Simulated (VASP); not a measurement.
# LiHPd (P4/mmm) in VASP: notebook

Runs on LiHPd. Level: r2SCAN. Tasks: single point.

All numbers are computed with VASP 6.6.1; they aren't measurements. Logs are shortened: lines on timing, memory, paths and dates and some standing lists are left out, and cuts for length are marked.

### 1 The cell of the first run

It takes space group P4/mmm (No. 123, tetragonal). Conventional cell: a = 2.779 Å, b = 2.779 Å, c = 3.904 Å, α = 90.00°, β = 90.00°, γ = 90.00°. Li (site symmetry 4/mmm) has 2 H at 1.95 Å within 2.6 Å. Within 2.6 Å of H (site symmetry 4/mmm) lie 2 Li at 1.95 Å and 4 Pd at 1.97 Å. Within 2.6 Å of Pd (site symmetry 4/mmm) lie 4 H at 1.97 Å.

### 2 Single point, r2SCAN

Contents of POSCAR:

```
LiHPd
1.0
    2.7794667000      0.0000000000      0.0000000000
    0.0000000000      2.7794667000      0.0000000000
    0.0000000000      0.0000000000      3.9043154300
Li H Pd
1 1 1
Direct
    0.5000000000      0.5000000000      0.5000000000
    0.5000000000      0.5000000000      0.0000000000
    0.0000000000      0.0000000000      0.0000000000
```

Contents of INCAR.step1:

```
ALGO     = Normal         # electronic algorithm
EDIFF    = 1E-5           # SCF threshold, eV
ENCUT    = 830            # plane-wave cutoff, eV
GGA      = PE             # functional
GGA_COMPAT= False        
ISMEAR   = 0              # smearing method
LASPH    = True           # aspherical terms in the spheres
LCHARG   = False          # write CHGCAR
LREAL    = False          # projectors in reciprocal space
LWAVE    = True           # write WAVECAR
NBANDS   = 18             # bands
NELM     = 120            # most SCF steps
PREC     = Accurate       # precision mode
SIGMA    = 0.1            # smearing width, eV
```

Contents of INCAR.step2:

```
ALGO     = Normal         # electronic algorithm
EDIFF    = 1E-6           # SCF threshold, eV
ENCUT    = 830            # plane-wave cutoff, eV
GGA_COMPAT= False        
ISIF     = 2              # what is computed and relaxed
ISMEAR   = 0              # smearing method
ISTART   = 1            
LASPH    = True           # aspherical terms in the spheres
LCHARG   = False          # write CHGCAR
LMIXTAU  = True         
LREAL    = False          # projectors in reciprocal space
LWAVE    = False          # write WAVECAR
METAGGA  = R2SCAN         # meta-GGA
NBANDS   = 18             # bands
NELM     = 120            # most SCF steps
PREC     = Accurate       # precision mode
SIGMA    = 0.1            # smearing width, eV
```

Contents of KPOINTS:

```
k-points
0
Gamma
  6 6 4
```

Potentials or basis: VASP PAW PBE potentials, release 64 (Li_sv, H, Pd_sv_GW).

Launch:

```bash
$ cat potpaw_PBE.64/Li_sv/POTCAR potpaw_PBE.64/H/POTCAR potpaw_PBE.64/Pd_sv_GW/POTCAR > POTCAR
$ cp INCAR.step1 INCAR
$ mpirun -np 1 vasp_std > vasp.out
$ cp INCAR.step2 INCAR
$ mpirun -np 1 vasp_std > vasp.out
```

OUTCAR:

```text
EDIFF = 1E-6
   ENCUT = 830
   ISIF = 2
   ISMEAR = 0
   ISTART = 1
   LASPH = True
   LREAL = False
   METAGGA = R2SCAN
   NELM = 120
   PREC = Accurate

 ion  position               nearest neighbor table
   1  0.500  0.500  0.500-
   2  0.500  0.500  0.000-
   3  0.000  0.000  0.000-

  LATTYP: Found a simple tetragonal cell.
 ALAT       =     2.7794667000
 C/A-ratio  =     1.4046994807

  Lattice vectors:

 A1 = (   2.7794667000,   0.0000000000,   0.0000000000)
 A2 = (   0.0000000000,   2.7794667000,   0.0000000000)
 A3 = (   0.0000000000,   0.0000000000,   3.9043154300)

Analysis of symmetry for initial positions (statically):
=====================================================================
 Subroutine PRICEL returns:
 Original cell was already a primitive cell.

 Routine SETGRP: Setting up the symmetry group for a
 simple tetragonal supercell.

 Subroutine GETGRP returns: Found 16 space group operations
 (whereof 16 operations were pure point group operations)
 out of a pool of 16 trial point group operations.

The static configuration has the point symmetry D_4h.

Analysis of symmetry for dynamics (positions and initial velocities):
=====================================================================
 Subroutine PRICEL returns:
 Original cell was already a primitive cell.

 Routine SETGRP: Setting up the symmetry group for a
 simple tetragonal supercell.

 Subroutine GETGRP returns: Found 16 space group operations
 (whereof 16 operations were pure point group operations)
 out of a pool of 16 trial point group operations.

The dynamic configuration has the point symmetry D_4h.

 Subroutine INISYM returns: Found 16 space group operations
 (whereof 16 operations are pure point group operations),
 and found     1 'primitive' translations

----------------------------------------------------------------------------------------

                                     Primitive cell

  volume of cell :      30.1625

  direct lattice vectors                    reciprocal lattice vectors
     2.779466700  0.000000000  0.000000000     0.359781249  0.000000000  0.000000000
     0.000000000  2.779466700  0.000000000     0.000000000  0.359781249  0.000000000
     0.000000000  0.000000000  3.904315430     0.000000000  0.000000000  0.256126847

  length of vectors
     2.779466700  2.779466700  3.904315430     0.359781249  0.359781249  0.256126847

  position of ions in fractional coordinates (direct lattice)
     0.500000000  0.500000000  0.500000000
     0.500000000  0.500000000  0.000000000
     0.000000000  0.000000000  0.000000000

  ion indices of the primitive-cell ions
   primitive index   ion index
                 1           1
                 2           2
                 3           3

----------------------------------------------------------------------------------------

 KPOINTS: k-points

Automatic generation of k-mesh.
 Grid dimensions read from file:
 generate k-points for:    6    6    4

 Generating k-lattice:

  Cartesian coordinates                     Fractional coordinates (reciprocal lattice)
     0.059963541  0.000000000  0.000000000     0.166666667  0.000000000  0.000000000
     0.000000000  0.059963541  0.000000000     0.000000000  0.166666667  0.000000000
     0.000000000  0.000000000  0.064031712     0.000000000  0.000000000  0.250000000

  Length of vectors
     0.059963541  0.059963541  0.064031712

  Shift w.r.t. Gamma in fractional coordinates (k-lattice)
     0.000000000  0.000000000  0.000000000

 Subroutine IBZKPT returns following result:
 ===========================================

 Found     30 irreducible k-points:

 Following reciprocal coordinates:
            Coordinates               Weight
  0.000000  0.000000  0.000000      1.000000
  0.166667  0.000000  0.000000      4.000000
  0.333333  0.000000  0.000000      4.000000
  0.500000  0.000000  0.000000      2.000000
  0.166667  0.166667  0.000000      4.000000
  0.333333  0.166667  0.000000      8.000000
[... 16 lines left out ...]
  0.333333  0.000000  0.500000      4.000000
  0.500000  0.000000  0.500000      2.000000
 [... further k-points ...]
   k-points           NKPTS =     30   k-points in BZ     NKDIM =     30   number of bands    NBANDS=     18
   number of dos      NEDOS =    301   number of ions     NIONS =      3
   total plane-waves  NPLWV =  31360
   dimension x,y,z NGX =    28 NGY =   28 NGZ =   40
   dimension x,y,z NGXF=    56 NGYF=   56 NGZF=   80
   ions per type =               1   1   1
   NGX,Y,Z   is equivalent  to a cutoff of  16.75, 16.75, 17.03 a.u.
   NGXF,Y,Z  is equivalent  to a cutoff of  33.49, 33.49, 34.06 a.u.
 SYSTEM =  unknown system
   PREC   = accura    normal or accurate (medium, high low for compatibility)
   ISTART =      1    job   : 0-new  1-cont  2-samecut
   ICHARG =      0    charge: 1-file 2-atom 10-const
   ISPIN  =      1    spin polarized calculation?
   LNONCOLLINEAR =      F non collinear calculations
   LSORBIT =      F    spin-orbit coupling
   LASPH  =      T    aspherical Exc in radial PAW
   ENCUT  =  830.0 eV  61.00 Ry    7.81 a.u.   6.53  6.53  9.17*2*pi/ulx,y,z
   NELM   =    120;   NELMIN=  2; NELMDL=  0     # of ELM steps
   EDIFF  = 0.1E-05   stopping-criterion for ELM
   LREAL  =      F    real-space projection
   EDIFFG = 0.1E-04   stopping-criterion for IOM
   NSW    =      0    number of steps for IOM
   IBRION =     -1    ionic relax: 0-MD 1-quasi-New 2-CG
   NFREE  =      0    steps in history (QN), initial steepest desc. (CG)
   ISIF   =      2    stress and relaxation
   ISYM   =      2    0-nonsym 1-usesym 2-fastsym
   POTIM  = 0.5000    time-step for ionic-motion
   TEBEG  =    0.0;   TEEND  =   0.0 temperature during run
   PSTRESS=    0.0 pullay stress
   NELECT =      22.0000    total number of electrons
   NUPDOWN=      -1.0000    fix difference up-down
   EMIN   =  10.00;   EMAX   =-10.00  energy-range for DOS
   EFERMI =   0.00;   METHOD = LEGACY
   ISMEAR =     0;   SIGMA  =   0.10  broadening in eV -4-tet -1-fermi 0-gaus
   EFERMI_NEDOS =   21; number of points for ismear=-14 and -15
   IALGO  =     38    algorithm
   IMIX   =      4    mixing-type and parameters
     AMIX     =   0.40;   BMIX     =  1.00
     AMIX_MAG =   1.60;   BMIX_MAG =  1.00
  volume/ion in A,a.u.               =      10.05        67.85
  Fermi-wavevector in a.u.,A,eV,Ry     =   1.473646  2.784787 29.546846  2.171632
  Thomas-Fermi vector in A             =   2.588514
   LORBIT       =      0    0 simple, 1 ext, 2 COOP (PROOUT), +10 PAW based schemes
   METAGGA = R2SCAN    functional components
   LHFCALC =     F    Hartree Fock is set to
   AEXX    =    0.0000 exact exchange contribution
   IVDW    =     0    specifies the selected vdW correction
   LEPSILON=     F    determine dielectric tensor
   LRPA    =     F    only Hartree local field effects (RPA)
 non-spin polarized calculation
 Gauss-broadening in eV      SIGMA  =   0.10
  energy-cutoff  :      830.00
  volume of cell :       30.16
 maximum number of plane-waves:      1666
 NGX is ok and might be reduce to    28
   NGX = 13   NGY = 13   NGZ = 19

 number of electron      22.0000001 magnetization

 Free energy of the ion-electron system (eV)
  ---------------------------------------------------
  ext. energy  EPLUGINS =         0.00000000
  ---------------------------------------------------
  free energy    TOTEN  =       -28.58559512 eV

  energy without entropy =      -28.58292709  energy(sigma->0) =      -28.58426110

 E-fermi :   6.1760     XC(G=0): -11.7987

 val. band max:        6.1554450303   @ k =   0.5000   0.3333   0.0000
 cond. band min:       6.2951328031   @ k =   0.1667   0.0000   0.2500
 fundamental gap:      0.1396877728
 Fermi energy:         6.1760349427

 k-point     1 :       0.0000    0.0000    0.0000
  band No.  band energies     occupation
      1     -81.5388      2.00000
      2     -46.3887      2.00000
      3     -46.3887      2.00000
      4     -46.3637      2.00000
      5     -41.9275      2.00000
      6      -4.0860      2.00000
[... 10 lines left out ...]
     17      21.6217      0.00000
     18      25.4524      0.00000

 k-point     2 :       0.1667    0.0000    0.0000
  band No.  band energies     occupation
      1     -81.5342      2.00000
      2     -46.4445      2.00000
      3     -46.3839      2.00000
      4     -46.3585      2.00000
      5     -41.9226      2.00000
      6      -3.4659      2.00000
[... 10 lines left out ...]
     17      22.8577      0.00000
     18      24.9136      0.00000

 k-point     3 :       0.3333    0.0000    0.0000
  band No.  band energies     occupation
      1     -81.5252      2.00000
      2     -46.5551      2.00000
      3     -46.3743      2.00000
      4     -46.3481      2.00000
      5     -41.9130      2.00000
      6      -1.8271      2.00000
[... 10 lines left out ...]
     17      19.7858      0.00000
     18      23.8707      0.00000

 k-point     4 :       0.5000    0.0000    0.0000
  band No.  band energies     occupation
      1     -81.5206      2.00000
      2     -46.6099      2.00000
      3     -46.3694      2.00000
      4     -46.3428      2.00000
      5     -41.9082      2.00000
      6      -0.1266      2.00000
[... 375 lines left out ...]
      4     -46.3629      2.00000
      5     -41.9207      2.00000
      6      -3.3593      2.00000
[... 10 lines left out ...]
     17      20.5218      0.00000
     18      20.9598      0.00000

 k-point    23 :       0.3333    0.0000    0.5000
  band No.  band energies     occupation
      1     -81.5251      2.00000
      2     -46.5544      2.00000
      3     -46.3741      2.00000
      4     -46.3517      2.00000
      5     -41.9128      2.00000
      6      -1.7346      2.00000
[... 10 lines left out ...]
     17      21.7089      0.00000
     18      23.3600      0.00000

 k-point    24 :       0.5000    0.0000    0.5000
  band No.  band energies     occupation
      1     -81.5205      2.00000
      2     -46.6090      2.00000
      3     -46.3693      2.00000
      4     -46.3460      2.00000
      5     -41.9088      2.00000
      6      -0.1877      2.00000
[... 10 lines left out ...]
     17      22.7355      0.00000
     18      24.3242      0.00000

 [... further k-points ...]

------------------------ aborting loop because EDIFF is reached ----------------------------------------

  FORCE on cell =-STRESS in cart. coord.  units (eV):
  Direction    XX          YY          ZZ          XY          YZ          ZX
  --------------------------------------------------------------------------------------
  -------------------------------------------------------------------------------------
  Total       -0.3536356     -0.3536356      0.0039579      0.0000000      0.0000000      0.0000000
  in kB      -18.7844606    -18.7844606      0.2102337      0.0000000      0.0000000      0.0000000
  external PRESSURE =     -12.4528958 kB  Pullay stress =       0.0000000 kB

 VOLUME and BASIS-vectors are now :
 -----------------------------------------------------------------------------
  energy-cutoff  :      830.00
  volume of cell :       30.16
      direct lattice vectors                 reciprocal lattice vectors
     2.779466700  0.000000000  0.000000000     0.359781249  0.000000000  0.000000000
     0.000000000  2.779466700  0.000000000     0.000000000  0.359781249  0.000000000
     0.000000000  0.000000000  3.904315430     0.000000000  0.000000000  0.256126847

 POSITION                                       TOTAL-FORCE (eV/Angst)
 -----------------------------------------------------------------------------------
      1.38973      1.38973      1.95216         0.000000      0.000000      0.000000
      1.38973      1.38973      0.00000         0.000000      0.000000      0.000000
      0.00000      0.00000      0.00000         0.000000      0.000000      0.000000
 -----------------------------------------------------------------------------------
    total drift:                               -0.000000      0.000000     -0.000000

  FREE ENERGIE OF THE ION-ELECTRON SYSTEM (eV)
  ---------------------------------------------------
  free  energy   TOTEN  =       -28.5855951169 eV

  energy  without entropy=      -28.5829270896  energy(sigma->0) =      -28.58426110
```

Run time: 78 s. Hardware: 1 thread of Intel Xeon Platinum 8559C (Emerald Rapids), shared host; peak memory 0.21 GiB.

What came out:

* Free energy: -28.5856 eV
* Pressure: -1.2 GPa
* Band gap on the k mesh: zero (bands 11 and 12 overlap by 6.21 eV)

Caveat: the k points lie up to 0.40 Å⁻¹ apart, too coarse for converged energies and pressures of a metal; the PAW data sets were made with another functional, which shifts forces and pressure a little.

### 3 Single point, r2SCAN

POSCAR is that of step 2.

Contents of INCAR.step1:

```
SYSTEM = LiHPd
PREC = Accurate ; ENCUT = 830
ISMEAR = 0 ; SIGMA = 0.1
LREAL = .False. ; LASPH = .True.
NELM = 120 ; NBANDS = 18
GGA = PE ; ALGO = Normal
EDIFF = 1E-5 ; LWAVE = .True.
LCHARG = .False. ; GGA_COMPAT = .False.
```

Contents of INCAR.step2:

```
SYSTEM = LiHPd
PREC = Accurate ; ENCUT = 830
EDIFF = 1E-6 ; ISMEAR = 0
SIGMA = 0.1 ; LREAL = .False.
LASPH = .True. ; NELM = 120
ALGO = Normal ; ISIF = 2
LWAVE = .False. ; LCHARG = .True.
METAGGA = R2SCAN ; LMIXTAU = .True.
LELF = .True. ; LVHAR = .True.
NBANDS = 18 ; ISTART = 1
GGA_COMPAT = .False.
```

Contents of KPOINTS:

```
Automatic mesh
0
Gamma
  6 6 6
  0 0 0
```

Potentials or basis: VASP PAW PBE potentials, release 64 (Li_sv, H, Pd_sv_GW).

Launch:

```bash
$ cat potpaw_PBE.64/Li_sv/POTCAR potpaw_PBE.64/H/POTCAR potpaw_PBE.64/Pd_sv_GW/POTCAR > POTCAR
$ cp INCAR.step1 INCAR
$ mpirun -np 1 vasp_std > vasp.out
$ cp INCAR.step2 INCAR
$ mpirun -np 1 vasp_std > vasp.out
```

Run time: 2.4 min. Hardware: 1 thread of AMD EPYC 9R14 (Zen 4), shared host; peak memory 0.19 GiB.

It converged, with:

| Property | Result |
| --- | --- |
| Free energy | -28.5773 eV |
| Pressure | -1.1 GPa |
| Band gap on the k mesh | zero (bands 11 and 12 overlap by 6.21 eV) |

Stress tensor (GPa, compression positive):
```
-2.19  0.00  0.00
 0.00 -2.19  0.00
 0.00  0.00  1.17
```

Levels at points of the mesh, in eV from the Fermi level:
```
           k point  band 8  band 9  band 10  band 11  band 12  band 13  band 14  band 15
(0.00, 0.00, 0.00)   -5.02   -2.68    -2.68    -2.23     1.14     5.26    10.50    10.50
(0.50, 0.00, 0.00)   -4.88   -4.31    -3.66    -2.49     0.66     6.53     7.70     8.80
(0.50, 0.50, 0.00)   -4.16   -3.31    -1.14     1.35     1.35     4.19     6.16     8.03
(0.00, 0.00, 0.50)   -3.09   -2.88    -2.82    -2.82    -2.23    10.21    13.01    13.55
(0.50, 0.00, 0.50)   -5.18   -3.63    -2.63    -2.57    -0.47     2.94     6.87    11.39
(0.50, 0.50, 0.50)   -4.69   -2.51    -1.14     3.98     4.11     4.11     5.60     6.53
```

Caveat: the k points lie up to 0.38 Å⁻¹ apart, too coarse for converged energies and pressures of a metal; the PAW data sets were made with another functional, which shifts forces and pressure a little.

### 4 Single point, r2SCAN

POSCAR is that of step 3.

Contents of INCAR.step1:

```
SYSTEM = LiHPd
PREC = Accurate
ENCUT = 830
ISMEAR = 0
SIGMA = 0.1
LREAL = .False.
LASPH = .True.
NELM = 120
NBANDS = 18
GGA = PE
ALGO = Normal
EDIFF = 1E-5
LWAVE = .True.
LCHARG = .False.
GGA_COMPAT = .False.
```

Contents of INCAR.step2:

```
SYSTEM = LiHPd
PREC = Accurate
ENCUT = 830
EDIFF = 1E-6
ISMEAR = 0
SIGMA = 0.1
LREAL = .False.
LASPH = .True.
NELM = 120
ALGO = Normal
ISIF = 2
LWAVE = .False.
LCHARG = .False.
METAGGA = R2SCAN
LMIXTAU = .True.
NBANDS = 18
ISTART = 1
GGA_COMPAT = .False.
```

Contents of KPOINTS:

```
regular mesh
0
Gamma
  8 8 6
  0 0 0
```

Launch:

```bash
$ cat potpaw_PBE.64/Li_sv/POTCAR potpaw_PBE.64/H/POTCAR potpaw_PBE.64/Pd_sv_GW/POTCAR > POTCAR
$ cp INCAR.step1 INCAR
$ mpirun -np 1 vasp_std > vasp.out
$ cp INCAR.step2 INCAR
$ mpirun -np 1 vasp_std > vasp.out
```

It took 5.2 min on 1 thread of Intel Xeon Platinum 8259CL at 2.50GHz (Skylake/Cascade Lake), shared host; peak memory 0.25 GiB.

It converged, with:

- Free energy: -28.5600 eV
- Pressure: -0.6 GPa
- Band gap on the k mesh: zero (bands 11 and 12 overlap by 6.21 eV)

Stress tensor (GPa, compression positive):
```
-0.43  0.00  0.00
 0.00 -0.43  0.00
 0.00  0.00 -0.94
```

Levels at points of the mesh, in eV from the Fermi level:
```tsv
k point	band 9	band 10	band 11	band 12	band 13	band 14
(0.00, 0.00, 0.00)	-2.16	-2.16	-1.67	1.62	5.77	10.98
(0.50, 0.00, 0.00)	-3.83	-3.10	-1.97	1.18	7.00	8.17
(0.50, 0.50, 0.00)	-2.82	-0.58	1.83	1.83	4.76	6.65
(0.00, 0.00, 0.50)	-2.41	-2.30	-2.30	-1.67	10.75	13.50
(0.50, 0.00, 0.50)	-3.07	-2.13	-2.05	-0.01	3.46	7.34
(0.50, 0.50, 0.50)	-2.01	-0.58	4.54	4.63	4.63	6.06
```

Caveat: the PAW data sets were made with another functional, which shifts forces and pressure a little.

(Continued in part 2 of 2.)
